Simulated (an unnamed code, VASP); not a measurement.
# SrHfO3 in two plane-wave programs, part 2 of 2

Wanted: the spread between two codes on one cell, functional and k mesh. The cell is taken from a series of runs on this material, whose earlier steps may have relaxed, scaled, displaced or heated it; both programs get it as it stands.

VASP 6.6.1 and the unnamed code.

So far: Starting point; VASP: relaxation of cell and atoms, PBEsol.

### Step 3. The unnamed code: relaxation of cell and atoms, PBEsol

Level of this step: the unnamed code beside VASP: Kohn-Sham DFT, plane waves, PBEsol (unnamed code).

The unnamed code runs on its PAW soft_1 files.

The same cell, functional and mesh now go to the unnamed code.

Contents of input.yaml:

```yaml
crystal:
  lattice:
    - [-2.8573972075, 2.8573972075, 4.1361402134]
    - [2.8573972075, -2.8573972075, 4.1361402134]
    - [2.8573972075, 2.8573972075, -4.1361402134]
  atoms:
    - { symbol: Sr, position: [0.25, 0.75, 0.5] }
    - { symbol: Sr, position: [0.75, 0.25, 0.5] }
    - { symbol: Hf, position: [0.5, 0.5, 0.0] }
    - { symbol: Hf, position: [0.0, 0.0, 0.0] }
    - { symbol: O, position: [0.6925094377, 0.1925094377, 0.8850188755] }
    - { symbol: O, position: [0.1925094377, 0.3074905623, 0.5] }
    - { symbol: O, position: [0.8074905623, 0.6925094377, 0.5] }
    - { symbol: O, position: [0.3074905623, 0.8074905623, 0.1149811245] }
    - { symbol: O, position: [0.75, 0.75, 0.0] }
    - { symbol: O, position: [0.25, 0.25, 0.0] }
kpoints:
  mp_grid: { grid: [6, 6, 6] }
hamiltonian:
  xc: pbesol
  pseudopotentials: { kind: paw, paw: { folder: soft_1 }, xc_functional: pbe }
scf:
  occupations: { method: fixed }
output:
  forces: true
  stress: true
  eigenvalues: true
basis:
  ecutwfc: 600.0
relax:
  adjacent_minimum: "off"
  f_tol: 0.001
  max_steps: 60
  cell: { stress_tol: 0.01 }
```

Run with:

```sh
$ dft run input.yaml --threads 8 --pin off --max-ram 16384MiB --backend cpu --events-out ev --progress --plain --runs-dir out
```

Numbers of over 12 decimals in the logs are rounded to 6 here.

The program printed:

```text
Engine: dft, aarch64-unknown-linux-gnu
Pseudopotentials: kind: paw
Pseudopotential: Sr, paw, valence charge 10, recommended cutoff 420 eV (normal), soft_1/Sr.paw
Pseudopotential: Hf, paw, valence charge 26, recommended cutoff 420 eV (normal), soft_1/Hf.paw
Pseudopotential: O, paw, valence charge 6, recommended cutoff 420 eV (normal), soft_1/O.paw
Functional definition: PBEsol
  exchange = pbesol_x
  correlation = pbesol_c
Crystal: 10 atoms, lattice volume = 135.082 Å³
Basis set: ecut = 600 eV, 4541 PW (Γ), exchange–correlation on 96×96×96 points (8 copies of the dense FFT grid, shifted against one another)
Bands: 65, of which v1, the nominal top of the filled ones, is band 54 counted from 1 (53 counted from 0)
Symmetry: 16 space group operations
Space group: I4/mcm (ITA 140), of the structure as read, at distance tolerance 5.1e-5 Å
k-points: 30 of 216
Non-local potential: Sr, projectors of the file, l = 0: 3, l = 1: 2, l = 2: 2
Non-local potential: Hf, projectors of the file, l = 0: 3, l = 1: 2, l = 2: 2, l = 3: 3
Non-local potential: O, projectors of the file, l = 0: 2, l = 1: 2, l = 2: 1
PAW form: soft (Blöchl's): semilocal exchange-correlation on the pseudo side does not see the compensation charge
PAW frozen core: Sr, regenerated for the run's functional, and the local potential with it (the file was generated under x = pbe(κ = 0.804, μ = 0.219515), c = pbe(β = 0.066725))
PAW frozen core: Hf, regenerated for the run's functional, and the local potential with it (the file was generated under x = pbe(κ = 0.804, μ = 0.219515), c = pbe(β = 0.066725))
PAW frozen core: O, regenerated for the run's functional, and the local potential with it (the file was generated under x = pbe(κ = 0.804, μ = 0.219515), c = pbe(β = 0.066725))
PAW one-centre angular grid: Sr, 110 points (default); XC on 64 Gauss nodes
PAW one-centre angular grid: Hf, 590 points (default); XC on 64 Gauss nodes
PAW one-centre angular grid: O, 110 points (default); XC on 64 Gauss nodes
Initial density: superposition of atomic densities (chi_scale 0.1, normalization cell, long waves kept (reshape's long-wave potential 0.00 eV rms))
Initial wavefunctions: pseudopotential atomic-orbital guess
Functional: x = pbesol(κ = 0.804, μ = 0.123457), c = pbesol(β = 0.046)
SCF iter   1: F=—  HF=-41568.341490 eV  |F-HF|=—  |Δ(HF+E_count)|=         —  Δρ=9.19e-2  dr2=9.15e0  ethr=3.10e-3  ⟨swp⟩=5.3  Hψ=6728  notcnv=0  defer=226
preconditioner: auto → Resta (q_TF=auto, 2.628 Å⁻¹)  ε∞=4.2  [insulator: Δε(μ)=2.790 eV  Ē_g=17.941 eV  n_scr=50 (ndim 8)  ℏωp=31.9 eV  f_vac=0.000  ε∞_Penn≈4.2]
SCF iter   2: F=—  HF=-41566.325979 eV  |F-HF|=—  |Δ(HF+E_count)|=    2.02e0  Δρ=3.47e-2  dr2=1.44e0  ethr=3.10e-3  ⟨swp⟩=3.2  Hψ=4202  notcnv=0  defer=232
SCF iter   3: F=—  HF=-41566.008970 eV  |F-HF|=—  |Δ(HF+E_count)|=   3.17e-1  Δρ=1.91e-2  dr2=4.24e-1  ethr=1.33e-3  ⟨swp⟩=2.0  Hψ=3089  notcnv=0  defer=243
SCF iter   4: F=—  HF=-41565.960087 eV  |F-HF|=—  |Δ(HF+E_count)|=   4.89e-2  Δρ=6.44e-3  dr2=3.24e-2  ethr=3.93e-4  ⟨swp⟩=3.0  Hψ=3570  notcnv=0  defer=266
SCF iter   5: F=—  HF=-41565.971699 eV  |F-HF|=—  |Δ(HF+E_count)|=   1.16e-2  Δρ=2.53e-3  dr2=7.73e-3  ethr=3.00e-5  ⟨swp⟩=2.6  Hψ=3004  notcnv=0  defer=268
SCF iter   6: F=—  HF=-41565.971751 eV  |F-HF|=—  |Δ(HF+E_count)|=   5.17e-5  Δρ=4.53e-4  dr2=2.68e-4  ethr=7.16e-6  ⟨swp⟩=2.0  Hψ=3495  notcnv=0  defer=268
SCF iter   7: F=—  HF=-41565.972134 eV  |F-HF|=—  |Δ(HF+E_count)|=   3.84e-4  Δρ=3.44e-4  dr2=1.29e-4  ethr=2.49e-7  ⟨swp⟩=2.0  Hψ=3468  notcnv=0  defer=267
SCF iter   8: F=—  HF=-41565.972143 eV  |F-HF|=—  |Δ(HF+E_count)|=   8.62e-6  Δρ=1.98e-4  dr2=4.55e-5  ethr=1.19e-7  ⟨swp⟩=2.0  Hψ=3432  notcnv=0  defer=218
SCF iter   9: F=—  HF=-41565.971984 eV  |F-HF|=—  |Δ(HF+E_count)|=   1.58e-4  Δρ=3.42e-5  dr2=2.08e-6  ethr=4.22e-8  ⟨swp⟩=2.0  Hψ=3163  notcnv=0  defer=178
SCF iter  10: F=-41565.971985 eV  HF=-41565.971985 eV  |F-HF|=4.05e-9  |Δ(HF+E_count)|=   7.35e-7  Δρ=7.09e-6  dr2=8.02e-8  ethr=9.26e-11  ⟨swp⟩=16.7  Hψ=14098  notcnv=0
SCF 1 converged in 10 iterations: F = -41565.971985 eV  dr2 = 8.02e-8
  greatest PAW one-centre occupation: 0.999 electrons in one spin orbital (limit 2), on the Hf atom at site 3 (counted from 0), in its partial waves of l = 0
relax step   1: F+E_penalty+E_count = -41565.97198506 eV  Δ(F+E_penalty+E_count) = +0.000e0 eV  max|allowed force component| = 5.908e-5 eV/Å  Δτ_max = 0.0000 Å  P = -0.000 GPa  Ω = 135.082 Å³  (10 SCF iters, dr2 threshold 1.00e-7 eV, accepted)
Initial density: handed on by an earlier stage of this run
Initial wavefunctions: pseudopotential atomic-orbital guess (no wavefunctions were taken with the density)
iter 1 solved again at ethr=9.33e-7 eV; its pass at ethr=3.10e-3 eV (dr2=1.01e-3 eV) is discarded
SCF iter   1: F=—  HF=-41565.972146 eV  |F-HF|=—  |Δ(HF+E_count)|=         —  Δρ=7.02e-6  dr2=7.18e-8  ethr=9.33e-7  ⟨swp⟩=4.0  Hψ=12309  notcnv=0  defer=268
eigensolver tolerance schedule: the retry pair's looser diagonalisation over-reported the residual by 14034.54 of it (diagonalisation noise at an unbounded share of the residual, at the tolerance the schedule requests for it); recorded, not acted on — ethr = c·dr2/N_el stays at c = 1.0e-1
preconditioner: auto → Resta (q_TF=auto, 2.628 Å⁻¹)  ε∞=4.3  [insulator: Δε(μ)=4.094 eV  Ē_g=17.882 eV  n_scr=50 (ndim 8)  ℏωp=32.6 eV  f_vac=0.012  ε∞_Penn≈4.3]
SCF iter   2: F=—  HF=-41565.971985 eV  |F-HF|=—  |Δ(HF+E_count)|=   1.61e-4  Δρ=5.01e-6  dr2=4.35e-8  ethr=6.65e-11  ⟨swp⟩=3.9  Hψ=5334  notcnv=0  defer=263
SCF iter   3: F=—  HF=-41565.971985 eV  |F-HF|=—  |Δ(HF+E_count)|=   6.88e-9  Δρ=3.05e-6  dr2=1.55e-8  ethr=4.02e-11  ⟨swp⟩=2.0  Hψ=3061  notcnv=0  defer=263
SCF iter   4: F=—  HF=-41565.971985 eV  |F-HF|=—  |Δ(HF+E_count)|=   2.44e-9  Δρ=1.14e-6  dr2=2.25e-9  ethr=1.43e-11  ⟨swp⟩=2.0  Hψ=3130  notcnv=0  defer=263
SCF iter   5: F=—  HF=-41565.971985 eV  |F-HF|=—  |Δ(HF+E_count)|=  4.07e-10  Δρ=3.60e-7  dr2=1.28e-10  ethr=2.08e-12  ⟨swp⟩=2.0  Hψ=3075  notcnv=0  defer=263
SCF iter   6: F=—  HF=-41565.971985 eV  |F-HF|=—  |Δ(HF+E_count)|=  2.91e-11  Δρ=1.77e-7  dr2=4.15e-11  ethr=1.00e-12  ⟨swp⟩=2.0  Hψ=2940  notcnv=0  defer=263
SCF iter   7: F=—  HF=-41565.971985 eV  |F-HF|=—  |Δ(HF+E_count)|=  1.46e-11  Δρ=5.29e-8  dr2=5.51e-12  ethr=1.00e-12  ⟨swp⟩=1.0  Hψ=1810  notcnv=0  defer=263
SCF iter   8: F=-41565.971985 eV  HF=-41565.971985 eV  |F-HF|=1.46e-11  |Δ(HF+E_count)|=  1.46e-11  Δρ=3.28e-8  dr2=1.31e-12  ethr=1.00e-12  ⟨swp⟩=18.5  Hψ=13712  notcnv=0
SCF 2 converged in 8 iterations: F = -41565.971985 eV  dr2 = 1.31e-12
relax step   2: F+E_penalty+E_count = -41565.97198508 eV  Δ(F+E_penalty+E_count) = -2.363e-8 eV  max|allowed force component| = 4.848e-5 eV/Å  Δτ_max = 0.0000 Å  P = +0.000 GPa  Ω = 135.082 Å³  stress off target by 2.81e-4 GPa  SCF on the basis re-selected at this cell (its energy is not comparable with the rows above)  (8 SCF iters)
basis re-selected at this cell: Δ(F+E_penalty+E_count) = -2.363e-8 eV, ΔP = +0.000 GPa vs the last step (what re-selecting the basis moved, of the pressure what is left beyond the Pulay correction that the steps carried, after the strain that the cell walked since its last selection, with what the two solves' SCF thresholds leave and, on support functions, any second-order correction that the steps lacked; it is no m [...]
SCF converged after 8 iterations
Free energy (F): -41565.971985 eV
Harris-Foulkes:  -41565.971985 eV  (|F-HF|=1.46e-11)
Internal energy: -41565.971985 eV  (E = F + TS)
E sigma→0 (E₀):  -41565.971985 eV
Fermi energy:    10.374678 eV
--- Per-component energies (eV) ---
  E_band       = -276.909271
  E_kinetic    = 2291.014068
  E_local      = -18627.034495  (includes V_loc(G=0)·N_el)
  E_nonlocal   = 929.248194
  E_hartree    = 8492.843827
  E_xc         = -1304.471181
  E_vxc        = -1369.142775  (∫ρ·V_xc dr)
  E_paw        = -21383.466734  (= ΣΔE_a)
  E_vpaw       = -486.683113  (= ΣTr[D̂ρ^β])
  E_aug_tail   = 0.001177  (compensation charges beyond the density's cutoff)
  E_ewald      = -11967.089378
  E_core_change = 2.982536  (= ΣΔE_core)
  E_smearing   = -0.000000  (= −TS)
  E_closure    = 0.000000  (closes the sum)
  Σ components = -41565.971985   (vs F -41565.971985, Δ=0.00e0)
--- Forces (eV/Å), atoms counted from 1 ---
  atom   1  Sr    -0.00000000     0.00000000     0.00000000
  atom   2  Sr     0.00000000     0.00000000     0.00000000
  atom   3  Hf     0.00000000     0.00000000    -0.00000000
  atom   4  Hf     0.00000000    -0.00000000     0.00000000
  atom   5  O      0.00004848     0.00004848     0.00000000
  atom   6  O     -0.00004848     0.00004848    -0.00000000
  atom   7  O      0.00004848    -0.00004848    -0.00000000
  atom   8  O     -0.00004848    -0.00004848     0.00000000
  atom   9  O      0.00000000     0.00000000     0.00000000
  atom  10  O     -0.00000000     0.00000000     0.00000000
  max |Σ_I F_I| component: 4.34e-18 eV/Å
--- Stress (GPa, compression-positive) ---
        0.000126       0.000000       0.000000
        0.000000       0.000126       0.000000
        0.000000       0.000000       0.000281
  P = ⅓ Tr σ = 0.0002 GPa (0.002 kbar)
--- Band table (eV; the first three rows and the last of 30) ---
  k-point 0: bands = [... 50 lower, 10.2586, 10.3005, 10.3747, 10.3747, 14.4686, 14.4686, 14.8721, 15.3731, ... 7 higher]
  k-point 1: bands = [... 50 lower, 10.0819, 10.2008, 10.2423, 10.3203, 14.5457, 14.9904, 15.3753, 15.9388, ... 7 higher]
  k-point 2: bands = [... 50 lower, 9.8532, 10.1042, 10.1374, 10.3418, 14.7277, 16.0051, 16.2168, 16.6511, ... 7 higher]
  k-point 29: bands = [... 50 lower, 9.5655, 10.1802, 10.3143, 10.3143, 15.2454, 16.3322, 16.3322, 16.8615, ... 7 higher]
--- Relaxed structure (1 steps of the walk, 1 accepted, 1 SCFs on fresh bases) ---
  F+E_penalty+E_count = -41565.97198508 eV   max|allowed force component| = 4.848e-5 eV/Å   (the final SCF, on the basis selected at the relaxed cell)
  cell:  # Å, volume = 135.0817 Å³
    - [-2.8573972075, 2.8573972075, 4.1361402134]
    - [2.8573972075, -2.8573972075, 4.1361402134]
    - [2.8573972075, 2.8573972075, -4.1361402134]
  atoms:
    - { symbol: Sr, position: [0.25, 0.75, 0.5] }
    - { symbol: Sr, position: [0.75, 0.25, 0.5] }
    - { symbol: Hf, position: [0.5, 0.5, 0.0] }
    - { symbol: Hf, position: [0.0, 0.0, 0.0] }
    - { symbol: O, position: [0.692509, 0.192509, 0.88501887545] }
    - { symbol: O, position: [0.192509437725, 0.307490562275, 0.5] }
    - { symbol: O, position: [0.807491, 0.692509437725, 0.5] }
    - { symbol: O, position: [0.307491, 0.807491, 0.114981] }
    - { symbol: O, position: [0.750000, 0.750000, 0.0] }
    - { symbol: O, position: [0.25, 0.25, 0.0] }
```

Wall time 11 s (8 threads of Arm Neoverse V1, shared host); peak memory 1.1 GiB.

### Step 4. Side by side

Known differences besides the potentials themselves: fixed occupations in the unnamed code, narrow Gaussian smearing in VASP; the data sets hold 108 valence electrons in the unnamed code (on its PAW soft_1 files) and 76 in VASP; the unnamed code makes its cores anew for this functional, VASP keeps those of its PBE data sets; the unnamed code adds a Pulay correction to the stress that steers its cell, VASP none. Total energies have different zeros and are not compared.

The two programs side by side:

```csv
quantity,unnamed code,VASP,difference
volume (Å³),135.08,134.23,+0.64 %
"edge a after relaxation, in the typed setting (Å)",5.782,5.769,+0.23 %
```

### Step 5. Outcome

* difference in volume (relaxation of cell and atoms, PBEsol): 0.64 %

**Reading.** The difference in volume is 0.64 % (relaxation of cell and atoms, PBEsol), within the 1.2 % picked in this series as the mark of a large difference, as far as the stopping tolerances let one tell. The data sets hold unlike numbers of valence electrons (108 in the unnamed code and 76 in VASP), so part of the differences may come from the potentials. 1 further pair of this series is not shown here. How closely two codes agree says nothing of how well the functional describes the real material.

[Lines on the potential files, build, host, timing and source positions are cut from VASP's logs without a mark.]

[Logs are printed without paths, hosts, clocks, repeated set-up lines and the standing remarks that a program may print on its own settings, such as how far it seeks lower states.]

[Hosts, paths, dates, database ids (printed as entryN), source tags and the programs' standing remarks are cut or masked in the printed files.]

[VASP runs that did not converge can be left out without a line of their own.]
